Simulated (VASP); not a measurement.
# RhPb (P6/mmm) in VASP: a series of runs

The runs below take RhPb through single point, with PBEsol.

Everything below comes from runs of VASP 6.6.1. Logs are shortened: lines on timing, memory, paths and dates and some standing lists are left out, and cuts for length are marked.

### Step 1. The cell of the first run

Symmetry: P6/mmm, No. 191, hexagonal system. The conventional cell has a = 5.562 Å, b = 5.562 Å, c = 4.338 Å, α = 90.00°, β = 90.00°, γ = 120.00°. Within 3.6 Å of Rh (site symmetry mmm) lie 6 Pb at 2.70 to 2.78 Å and 4 Rh at 2.78 Å. Within 3.6 Å of Pb (site symmetry -6m2) lie 6 Rh at 2.70 Å and 3 Pb at 3.21 Å. Pb (site symmetry 6/mmm) has 6 Rh at 2.78 Å within 3.7 Å.

### Step 2. Single point, PBEsol

The input, INCAR:

```
PREC = Accurate ; ENCUT = 520
EDIFF = 1E-7 ; ISMEAR = 1
SIGMA = 0.05 ; LREAL = F
LASPH = T ; NELM = 60
ALGO = Normal ; ISIF = 2
LWAVE = F ; LCHARG = T
GGA = PS ; LELF = T
LVHAR = T ; NBANDS = 52
```

The input, KPOINTS:

```
Automatic mesh
0
Gamma
  6 6 6
```

The input, POSCAR:

```
RhPb
1.0
    5.5620899253      0.0000000000      0.0000000000
   -2.7810449626      4.8169111708      0.0000000000
    0.0000000000      0.0000000000      4.3376072894
Rh Pb
3 3
Direct
    0.5000000000      0.0000000000      0.0000000000
    0.5000000000      0.5000000000      0.0000000000
    0.0000000000      0.5000000000      0.0000000000
    0.3333333333      0.6666666667      0.5000000000
    0.6666666667      0.3333333333      0.5000000000
    0.0000000000      0.0000000000      0.0000000000
```

Potentials or basis: VASP PAW PBE potentials, release 64 (Rh_pv, Pb_d).

The run is started by

```console
$ cat potpaw_PBE.64/Rh_pv/POTCAR potpaw_PBE.64/Pb_d/POTCAR > POTCAR
$ mpirun -np 1 vasp_std > vasp.out
```

OUTCAR:

```text
PREC = Accurate
   ENCUT = 520
   EDIFF = 1E-7
   ISMEAR = 1
   LREAL = F
   LASPH = T
   NELM = 60
   ISIF = 2
   GGA = PS

 ion  position               nearest neighbor table
   1  0.500  0.000  0.000-   4 2.70   5 2.70   4 2.70   5 2.70   2 2.78   2 2.78   3 2.78   3 2.78
                             6 2.78   6 2.78
   2  0.500  0.500  0.000-   4 2.70   5 2.70   4 2.70   5 2.70   1 2.78   1 2.78   6 2.78   6 2.78
                             3 2.78   3 2.78
   3  0.000  0.500  0.000-   4 2.70   5 2.70   4 2.70   5 2.70   6 2.78   6 2.78   1 2.78   1 2.78
                             2 2.78   2 2.78
   4  0.333  0.667  0.500-   1 2.70   1 2.70   3 2.70   3 2.70   2 2.70   2 2.70   5 3.21   5 3.21
                             5 3.21   6 3.88   6 3.88   6 3.88   6 3.88   6 3.88   6 3.88
   5  0.667  0.333  0.500-   1 2.70   1 2.70   3 2.70   3 2.70   2 2.70   2 2.70   4 3.21   4 3.21
                             4 3.21   6 3.88   6 3.88   6 3.88   6 3.88   6 3.88   6 3.88
   6  0.000  0.000  0.000-   3 2.78   3 2.78   2 2.78   2 2.78   1 2.78   1 2.78   5 3.88   5 3.88
                             4 3.88   4 3.88   5 3.88   4 3.88   5 3.88   4 3.88   5 3.88   4 3.88

  LATTYP: Found a hexagonal cell.
 ALAT       =     5.5620899253
 C/A-ratio  =     0.7798520606

  Lattice vectors:

 A1 = (   5.5620899253,   0.0000000000,   0.0000000000)
 A2 = (  -2.7810449626,   4.8169111708,   0.0000000000)
 A3 = (   0.0000000000,   0.0000000000,   4.3376072894)

Analysis of symmetry for initial positions (statically):
=====================================================================
 Subroutine PRICEL returns:
 Original cell was already a primitive cell.

 Routine SETGRP: Setting up the symmetry group for a
 hexagonal supercell.

 Subroutine GETGRP returns: Found 24 space group operations
 (whereof 24 operations were pure point group operations)
 out of a pool of 24 trial point group operations.

The static configuration has the point symmetry D_6h.

Analysis of symmetry for dynamics (positions and initial velocities):
=====================================================================
 Subroutine PRICEL returns:
 Original cell was already a primitive cell.

 Routine SETGRP: Setting up the symmetry group for a
 hexagonal supercell.

 Subroutine GETGRP returns: Found 24 space group operations
 (whereof 24 operations were pure point group operations)
 out of a pool of 24 trial point group operations.

The dynamic configuration has the point symmetry D_6h.

 Subroutine INISYM returns: Found 24 space group operations
 (whereof 24 operations are pure point group operations),
 and found     1 'primitive' translations

----------------------------------------------------------------------------------------

                                     Primitive cell

  volume of cell :     116.2136

  direct lattice vectors                    reciprocal lattice vectors
     5.562089925  0.000000000  0.000000000     0.179788535  0.103800959  0.000000000
    -2.781044963  4.816911171  0.000000000     0.000000000  0.207601918  0.000000000
     0.000000000  0.000000000  4.337607289     0.000000000  0.000000000  0.230541848

  length of vectors
     5.562089925  5.562089923  4.337607289     0.207601918  0.207601918  0.230541848

  position of ions in fractional coordinates (direct lattice)
     0.500000000  0.000000000  0.000000000
     0.500000000  0.500000000  0.000000000
     1.000000000  0.500000000  0.000000000
     0.333333333  0.666666667  0.500000000
     0.666666667  0.333333333  0.500000000
     0.000000000  0.000000000  0.000000000

  ion indices of the primitive-cell ions
   primitive index   ion index
                 1           1
                 2           2
                 3           3
                 4           4
                 5           5
                 6           6

----------------------------------------------------------------------------------------

 KPOINTS: Automatic mesh

Automatic generation of k-mesh.
 Grid dimensions read from file:
 generate k-points for:    6    6    6

 Generating k-lattice:

  Cartesian coordinates                     Fractional coordinates (reciprocal lattice)
     0.029964756  0.017300160  0.000000000     0.166666667 -0.000000000  0.000000000
     0.000000000  0.034600320  0.000000000     0.000000000  0.166666667  0.000000000
     0.000000000  0.000000000  0.038423641     0.000000000  0.000000000  0.166666667

  Length of vectors
     0.034600320  0.034600320  0.038423641

  Shift w.r.t. Gamma in fractional coordinates (k-lattice)
     0.000000000  0.000000000  0.000000000

 Subroutine IBZKPT returns following result:
 ===========================================

 Found     28 irreducible k-points:

 Following reciprocal coordinates:
            Coordinates               Weight
  0.000000  0.000000  0.000000      1.000000
  0.166667 -0.000000  0.000000      6.000000
  0.333333  0.000000  0.000000      6.000000
[... 27 lines left out ...]
   EDIFFG = 0.1E-05   stopping-criterion for IOM
   NSW    =      0    number of steps for IOM
   IBRION =     -1    ionic relax: 0-MD 1-quasi-New 2-CG
   NFREE  =      0    steps in history (QN), initial steepest desc. (CG)
   ISIF   =      2    stress and relaxation
   ISYM   =      2    0-nonsym 1-usesym 2-fastsym
   POTIM  = 0.5000    time-step for ionic-motion
   TEBEG  =    0.0;   TEEND  =   0.0 temperature during run
   PSTRESS=    0.0 pullay stress
   NELECT =      87.0000    total number of electrons
   NUPDOWN=      -1.0000    fix difference up-down
   EMIN   =  10.00;   EMAX   =-10.00  energy-range for DOS
   EFERMI =   0.00;   METHOD = LEGACY
   ISMEAR =     1;   SIGMA  =   0.05  broadening in eV -4-tet -1-fermi 0-gaus
   EFERMI_NEDOS =   21; number of points for ismear=-14 and -15
   IALGO  =     38    algorithm
   IMIX   =      4    mixing-type and parameters
     AMIX     =   0.40;   BMIX     =  1.00
     AMIX_MAG =   1.60;   BMIX_MAG =  1.00
  volume/ion in A,a.u.               =      19.37       130.71
  Fermi-wavevector in a.u.,A,eV,Ry     =   1.486491  2.809061 30.064189  2.209656
  Thomas-Fermi vector in A             =   2.599771
   LORBIT       =      0    0 simple, 1 ext, 2 COOP (PROOUT), +10 PAW based schemes
   GGA     = PS    functional components
   LHFCALC =     F    Hartree Fock is set to
   AEXX    =    0.0000 exact exchange contribution
   IVDW    =     0    specifies the selected vdW correction
   LEPSILON=     F    determine dielectric tensor
   LRPA    =     F    only Hartree local field effects (RPA)
 non-spin polarized calculation
 Methfessel and Paxton  Order N= 1 SIGMA  =   0.05
  energy-cutoff  :      520.00
  volume of cell :      116.21
 maximum number of plane-waves:      3160
 NGX is ok and might be reduce to    42
   NGX = 21   NGY = 21   NGZ = 17

 number of electron      87.0000048 magnetization

 Free energy of the ion-electron system (eV)
  ---------------------------------------------------
  ext. energy  EPLUGINS =         0.00000000
  ---------------------------------------------------
  free energy    TOTEN  =       -36.57239215 eV

  energy without entropy =      -36.57087746  energy(sigma->0) =      -36.57188726

 E-fermi :  10.0570     XC(G=0): -12.1860

 val. band max:       10.0351315103   @ k =   0.3333   0.1667   0.3333
 cond. band min:      10.0654457441   @ k =   0.1667   0.1667   0.3333
 fundamental gap:      0.0303142339
 Fermi energy:        10.0569713809

 k-point     1 :       0.0000    0.0000    0.0000
  band No.  band energies     occupation
      1     -36.2671      2.00000
      2     -36.0600      2.00000
      3     -36.0456      2.00000
      4     -36.0456      2.00000
      5     -36.0163      2.00000
      6     -36.0163      2.00000
[... 44 lines left out ...]
     51      14.6996      0.00000
     52      15.6777      0.00000

 k-point     2 :       0.1667   -0.0000    0.0000
  band No.  band energies     occupation
      1     -36.2476      2.00000
      2     -36.0574      2.00000
      3     -36.0455      2.00000
      4     -36.0322      2.00000
      5     -36.0189      2.00000
      6     -36.0163      2.00000
[... 44 lines left out ...]
     51      14.8298      0.00000
     52      15.6225      0.00000
[... 1153 lines left out ...]
     51      14.4282      0.00000
     52      16.1702      0.00000

 k-point    24 :       0.3333    0.0000    0.5000
  band No.  band energies     occupation
      1     -36.1984      2.00000
      2     -36.0549      2.00000
      3     -36.0441      2.00000
      4     -36.0263      2.00000
      5     -36.0158      2.00000
      6     -35.9968      2.00000
[... 44 lines left out ...]
     51      15.4919      0.00000
     52      16.8806      0.00000

 [... further k-points ...]

------------------------ aborting loop because EDIFF is reached ----------------------------------------

  FORCE on cell =-STRESS in cart. coord.  units (eV):
  Direction    XX          YY          ZZ          XY          YZ          ZX
  --------------------------------------------------------------------------------------
  -------------------------------------------------------------------------------------
  Total        6.3120324      6.3120324      7.4476631      0.0000000      0.0000000     -0.0000000
  in kB       87.0207715     87.0207714    102.6771326      0.0000000      0.0000000     -0.0000000
  external PRESSURE =      92.2395585 kB  Pullay stress =       0.0000000 kB

 VOLUME and BASIS-vectors are now :
 -----------------------------------------------------------------------------
  energy-cutoff  :      520.00
  volume of cell :      116.21
      direct lattice vectors                 reciprocal lattice vectors
     5.562089925  0.000000000  0.000000000     0.179788535  0.103800959  0.000000000
    -2.781044963  4.816911171  0.000000000     0.000000000  0.207601918  0.000000000
     0.000000000  0.000000000  4.337607289     0.000000000  0.000000000  0.230541848

 POSITION                                       TOTAL-FORCE (eV/Angst)
 -----------------------------------------------------------------------------------
      2.78104      0.00000      0.00000         0.000000      0.000000     -0.000000
      1.39052      2.40846      0.00000         0.000000      0.000000     -0.000000
     -1.39052      2.40846      0.00000        -0.000000      0.000000     -0.000000
     -0.00000      3.21127      2.16880         0.000000      0.000000     -0.000000
      2.78104      1.60564      2.16880         0.000000     -0.000000      0.000000
      0.00000      0.00000      0.00000         0.000000      0.000000     -0.000000
 -----------------------------------------------------------------------------------
    total drift:                                0.000000     -0.000000     -0.000000

  FREE ENERGIE OF THE ION-ELECTRON SYSTEM (eV)
  ---------------------------------------------------
  free  energy   TOTEN  =       -36.5723921511 eV

  energy  without entropy=      -36.5708774636  energy(sigma->0) =      -36.57188726
```

Wall time 1.8 min (1 thread of Intel Xeon 6975P-C (Granite Rapids), shared host); peak memory 0.29 GiB.

What came out:

| Item | Value |
| --- | --- |
| Free energy | -36.5724 eV |
| Pressure | 9.2 GPa |
| Band gap on the k mesh | zero (an odd number of electrons rules out a gap without spin polarisation) |

Levels at points of the mesh, in eV from the Fermi level:
| k point | band 39 | band 40 | band 41 | band 42 | band 43 | band 44 | band 45 | band 46 | band 47 | band 48 |
| --- | --- | --- | --- | --- | --- | --- | --- | --- | --- | --- |
| (0.00, 0.00, 0.00) | -1.10 | -1.00 | -1.00 | -0.97 | -0.97 | 0.07 | 0.69 | 2.19 | 2.19 | 3.17 |
| (0.50, 0.00, 0.00) | -1.83 | -1.41 | -1.16 | -1.00 | 0.97 | 1.08 | 1.88 | 2.11 | 2.37 | 3.94 |
| (0.00, 0.00, 0.50) | -1.21 | -1.18 | -1.18 | -0.91 | -0.91 | -0.90 | -0.90 | -0.69 | 0.53 | 0.69 |
| (0.50, 0.00, 0.50) | -2.20 | -1.48 | -1.25 | -1.20 | -1.06 | -0.65 | -0.34 | 0.20 | 1.95 | 3.56 |

Caveat: the cell stands under pressure; the PAW data sets were made with another functional, which shifts forces and pressure a little; spin-orbit coupling is left out, which moves the levels of the heavy elements.

### Step 3. Single point, PBEsol

This run uses another cell than the first one, of 20.19 Å³/atom.

The input, INCAR:

```
PREC = Accurate
ENCUT = 520
EDIFF = 1E-6
ISMEAR = 1
SIGMA = 0.05
LREAL = F
LASPH = T
NELM = 100
ALGO = Normal
ISIF = 2
LWAVE = F
LCHARG = F
GGA = PS
NBANDS = 52
```

KPOINTS is that of step 2.

POSCAR, as its differences from that of step 2:

```diff
@@ -2,5 +2,5 @@
 1.0
-    5.5620899253      0.0000000000      0.0000000000
-   -2.7810449626      4.8169111708      0.0000000000
-    0.0000000000      0.0000000000      4.3376072894
+    5.6398914692      0.0000000000      0.0000000000
+   -2.8199457346      4.8842892843      0.0000000000
+    0.0000000000      0.0000000000      4.3982809837
 Rh Pb
```

Potentials or basis: VASP PAW PBE potentials, release 64 (Rh_pv, Pb_d).

The run is started by

```console
$ cat potpaw_PBE.64/Rh_pv/POTCAR potpaw_PBE.64/Pb_d/POTCAR > POTCAR
$ mpirun -np 1 vasp_std > vasp.out
```

Wall time 1.9 min (1 thread of Intel Xeon 6975P-C (Granite Rapids), shared host); peak memory 0.31 GiB.

It converged, with:

```yaml
Free_energy: -36.7540 eV
Pressure: 2.6 GPa
Band_gap_on_the_k_mesh: zero (an odd number of electrons rules out a gap without spin polarisation)
```

Stress tensor (GPa, compression positive):
```
2.16 0.00 0.00
0.00 2.16 0.00
0.00 0.00 3.47
```

Levels at points of the mesh, in eV from the Fermi level:
```
           k point  band 39  band 40  band 41  band 42  band 43  band 44  band 45  band 46  band 47  band 48
(0.00, 0.00, 0.00)    -1.04    -0.96    -0.96    -0.93    -0.93    -0.04     0.62     2.06     2.06     3.07
(0.50, 0.00, 0.00)    -1.73    -1.36    -1.09    -0.96     0.85     1.01     1.79     1.89     2.29     3.77
(0.00, 0.00, 0.50)    -1.14    -1.12    -1.12    -0.86    -0.86    -0.86    -0.86    -0.62     0.34     0.62
(0.50, 0.00, 0.50)    -2.09    -1.42    -1.21    -1.14    -1.01    -0.62    -0.37     0.21     1.84     3.36
```

Caveat: the PAW data sets were made with another functional, which shifts forces and pressure a little; spin-orbit coupling is left out, which moves the levels of the heavy elements.

### Step 4. Single point, PBEsol

This run uses another cell than the first one, of 20.61 Å³/atom.

The input, INCAR:

```
SYSTEM = RhPb
ALGO     = Normal         ! electronic algorithm
EDIFF    = 1E-6           ! SCF threshold, eV
ENCUT    = 520            ! plane-wave cutoff, eV
GGA      = PS             ! functional
ISIF     = 2              ! what is computed and relaxed
ISMEAR   = 1              ! smearing method
LASPH    = .TRUE.         ! aspherical terms in the spheres
LCHARG   = .FALSE.        ! write CHGCAR
LREAL    = .FALSE.        ! projectors in reciprocal space
LWAVE    = .FALSE.        ! write WAVECAR
NBANDS   = 52             ! bands
NELM     = 60             ! most SCF steps
PREC     = Accurate       ! precision mode
SIGMA    = 0.05           ! smearing width, eV
```

The input, KPOINTS:

```
k-points
0
G
  6 6 6
  0 0 0
```

POSCAR, as its differences from that of step 3:

```diff
@@ -2,5 +2,5 @@
 1.0
-    5.6398914692      0.0000000000      0.0000000000
-   -2.8199457346      4.8842892843      0.0000000000
-    0.0000000000      0.0000000000      4.3982809837
+    5.6780000000      0.0000000000      0.0000000000
+   -2.8390000000      4.9172922400      0.0000000000
+    0.0000000000      0.0000000000      4.4280000000
 Rh Pb
```

The run is started by

```console
$ cat potpaw_PBE.64/Rh_pv/POTCAR potpaw_PBE.64/Pb_d/POTCAR > POTCAR
$ mpirun -np 1 vasp_std > vasp.out
```

It took 1.9 min on 1 thread of Intel Xeon 6975P-C (Granite Rapids), shared host; peak memory 0.31 GiB.

Results (log left out):

- Free energy: -36.7743 eV
- Pressure: -0.1 GPa
- Band gap on the k mesh: zero (an odd number of electrons rules out a gap without spin polarisation)

Stress tensor (GPa, compression positive):
```
-0.53  0.00  0.00
 0.00 -0.53  0.00
 0.00  0.00  0.64
```

Levels at points of the mesh, in eV from the Fermi level:
```
           k point  band 41  band 42  band 43  band 44  band 45  band 46
(0.00, 0.00, 0.00)    -0.93    -0.91    -0.91    -0.08     0.59     2.01
(0.50, 0.00, 0.00)    -1.06    -0.94     0.80     0.99     1.75     1.79
(0.00, 0.00, 0.50)    -1.10    -0.85    -0.85    -0.83    -0.83    -0.58
(0.50, 0.00, 0.50)    -1.19    -1.11    -0.99    -0.60    -0.39     0.22
```

Caveat: the PAW data sets were made with another functional, which shifts forces and pressure a little; spin-orbit coupling is left out, which moves the levels of the heavy elements.

### Step 5. Single point, PBEsol

This run uses another cell than the first one, of 21.02 Å³/atom.

The input, INCAR:

```
PREC     = Accurate       # precision mode
ENCUT    = 520            # plane-wave cutoff, eV
EDIFF    = 1E-7           # SCF threshold, eV
ISMEAR   = 1              # smearing method
SIGMA    = 0.05           # smearing width, eV
LREAL    = F              # projectors in reciprocal space
LASPH    = T              # aspherical terms in the spheres
NELM     = 100            # most SCF steps
ALGO     = Normal         # electronic algorithm
ISIF     = 2              # what is computed and relaxed
LWAVE    = F              # write WAVECAR
LCHARG   = F              # write CHGCAR
GGA      = PS             # functional
NBANDS   = 52             # bands
```

The input, KPOINTS:

```
Automatic mesh
0
Gamma
  6 6 6
```

POSCAR, as its differences from that of step 4:

```diff
@@ -2,5 +2,5 @@
 1.0
-    5.6780000000      0.0000000000      0.0000000000
-   -2.8390000000      4.9172922400      0.0000000000
-    0.0000000000      0.0000000000      4.4280000000
+    5.7156037449      0.0000000000      0.0000000000
+   -2.8578018724      4.9498580383      0.0000000000
+    0.0000000000      0.0000000000      4.4573253579
 Rh Pb
```

The run is started by

```console
$ cat potpaw_PBE.64/Rh_pv/POTCAR potpaw_PBE.64/Pb_d/POTCAR > POTCAR
$ mpirun -np 1 vasp_std > vasp.out
```

Run time: 2.3 min. Hardware: 1 thread of Intel Xeon 6975P-C (Granite Rapids), shared host; peak memory 0.34 GiB.

The run converged. Its results:

- Free energy: -36.7548 eV
- Pressure: -2.6 GPa
- Band gap on the k mesh: zero (an odd number of electrons rules out a gap without spin polarisation)

Stress tensor (GPa, compression positive):
```
-2.89  0.00  0.00
 0.00 -2.89  0.00
 0.00  0.00 -1.87
```

Levels at points of the mesh, in eV from the Fermi level:
| k point | band 41 | band 42 | band 43 | band 44 | band 45 | band 46 | band 47 | band 48 |
| --- | --- | --- | --- | --- | --- | --- | --- | --- |
| (0.00, 0.00, 0.00) | -0.91 | -0.89 | -0.89 | -0.12 | 0.57 | 1.95 | 1.95 | 2.98 |
| (0.50, 0.00, 0.00) | -1.03 | -0.92 | 0.74 | 0.96 | 1.69 | 1.72 | 2.21 | 3.61 |
| (0.00, 0.00, 0.50) | -1.07 | -0.83 | -0.83 | -0.80 | -0.80 | -0.54 | 0.18 | 0.57 |
| (0.50, 0.00, 0.50) | -1.18 | -1.08 | -0.96 | -0.58 | -0.40 | 0.22 | 1.74 | 3.18 |

Caveat: the PAW data sets were made with another functional, which shifts forces and pressure a little; spin-orbit coupling is left out, which moves the levels of the heavy elements.

### Step 6. The runs side by side

```tsv
cell	gap on the mesh (eV)	pressure (GPa)
a = 5.562, b = 5.562, c = 4.338 Å, angles 90.0, 90.0, 120.0°, 6 atoms	none	9.2
a = 5.640, b = 5.640, c = 4.398 Å, angles 90.0, 90.0, 120.0°, 6 atoms	none	2.6
a = 5.678, b = 5.678, c = 4.428 Å, angles 90.0, 90.0, 120.0°, 6 atoms	none	-0.1
a = 5.716, b = 5.716, c = 4.457 Å, angles 90.0, 90.0, 120.0°, 6 atoms	none	-2.6
```

Alike in all rows: task single point; level PBEsol; potentials or basis VASP PAW PBE potentials, release 64 (Rh_pv, Pb_d); no spin polarisation; k mesh 6 × 6 × 6; cutoff (eV) 520; smearing methfessel-paxton 0.05 eV.

Caveats: the PAW data sets were made with another functional, which shifts forces and pressure a little; spin-orbit coupling is left out, which moves the levels of the heavy elements; the cell stands under pressure (at least some runs).

Absolute energies hang on the potentials; compare differences alone.

The gap in the log of VASP goes by the Fermi energy; the results here count the filled bands.